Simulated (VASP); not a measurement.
**ScRu3: single point with PBE**

The system is ScRu3.

```
Ru Sc
1.0
    -1.94926    1.94926    4.02229
     1.94926   -1.94926    4.02229
     1.94926    1.94926   -4.02229
Ru Sc
3 1
Direct
  0.50000 0.50000 0.00000
  0.25000 0.75000 0.50000
  0.75000 0.25000 0.50000
  0.00000 0.00000 0.00000
```

The cell comes from a database or a generator and needn't be the stable form of this composition.

| Item | Value |
| --- | --- |
| Program | VASP 6.6.1 |
| Task | single point |
| Functional | PBE |
| Potentials or basis | VASP PAW PBE potentials, release 64 (Ru_pv, Sc_sv) |
| Cutoff | 520 eV |
| k mesh | 10 × 10 × 10 |
| Occupations | fermi-dirac, width 0.05 eV |
| Spin | no spin polarisation |

```json
{
  "Pressure": "-1.5 GPa",
  "Band gap on the k mesh": "none (metal or under the smearing width)"
}
```

Stress tensor (GPa, compression positive):
```
-1.70  0.00  0.00
 0.00 -1.70  0.00
 0.00  0.00 -1.19
```

Levels at points of the mesh, in eV from the Fermi level:
```tsv
k point	band 24	band 25	band 26	band 27	band 28	band 29	band 30	band 31
(0.00, 0.00, 0.00)	-0.41	-0.41	-0.19	-0.04	0.87	2.33	3.12	3.44
(0.50, 0.00, 0.00)	-1.85	-0.82	-0.32	-0.21	-0.16	1.25	1.40	1.88
(0.50, 0.50, 0.00)	-0.85	-0.74	-0.30	0.15	0.74	1.28	1.35	1.57
(0.50, 0.50, 0.50)	-0.20	-0.17	0.91	0.91	0.98	1.55	2.33	4.06
```

Wall time 6.2 min on 1 thread of Intel(R) Xeon(R) Platinum 8175M CPU @ 2.50GHz (Skylake/Cascade Lake), with other jobs on the host, peak memory 0.32 GiB.
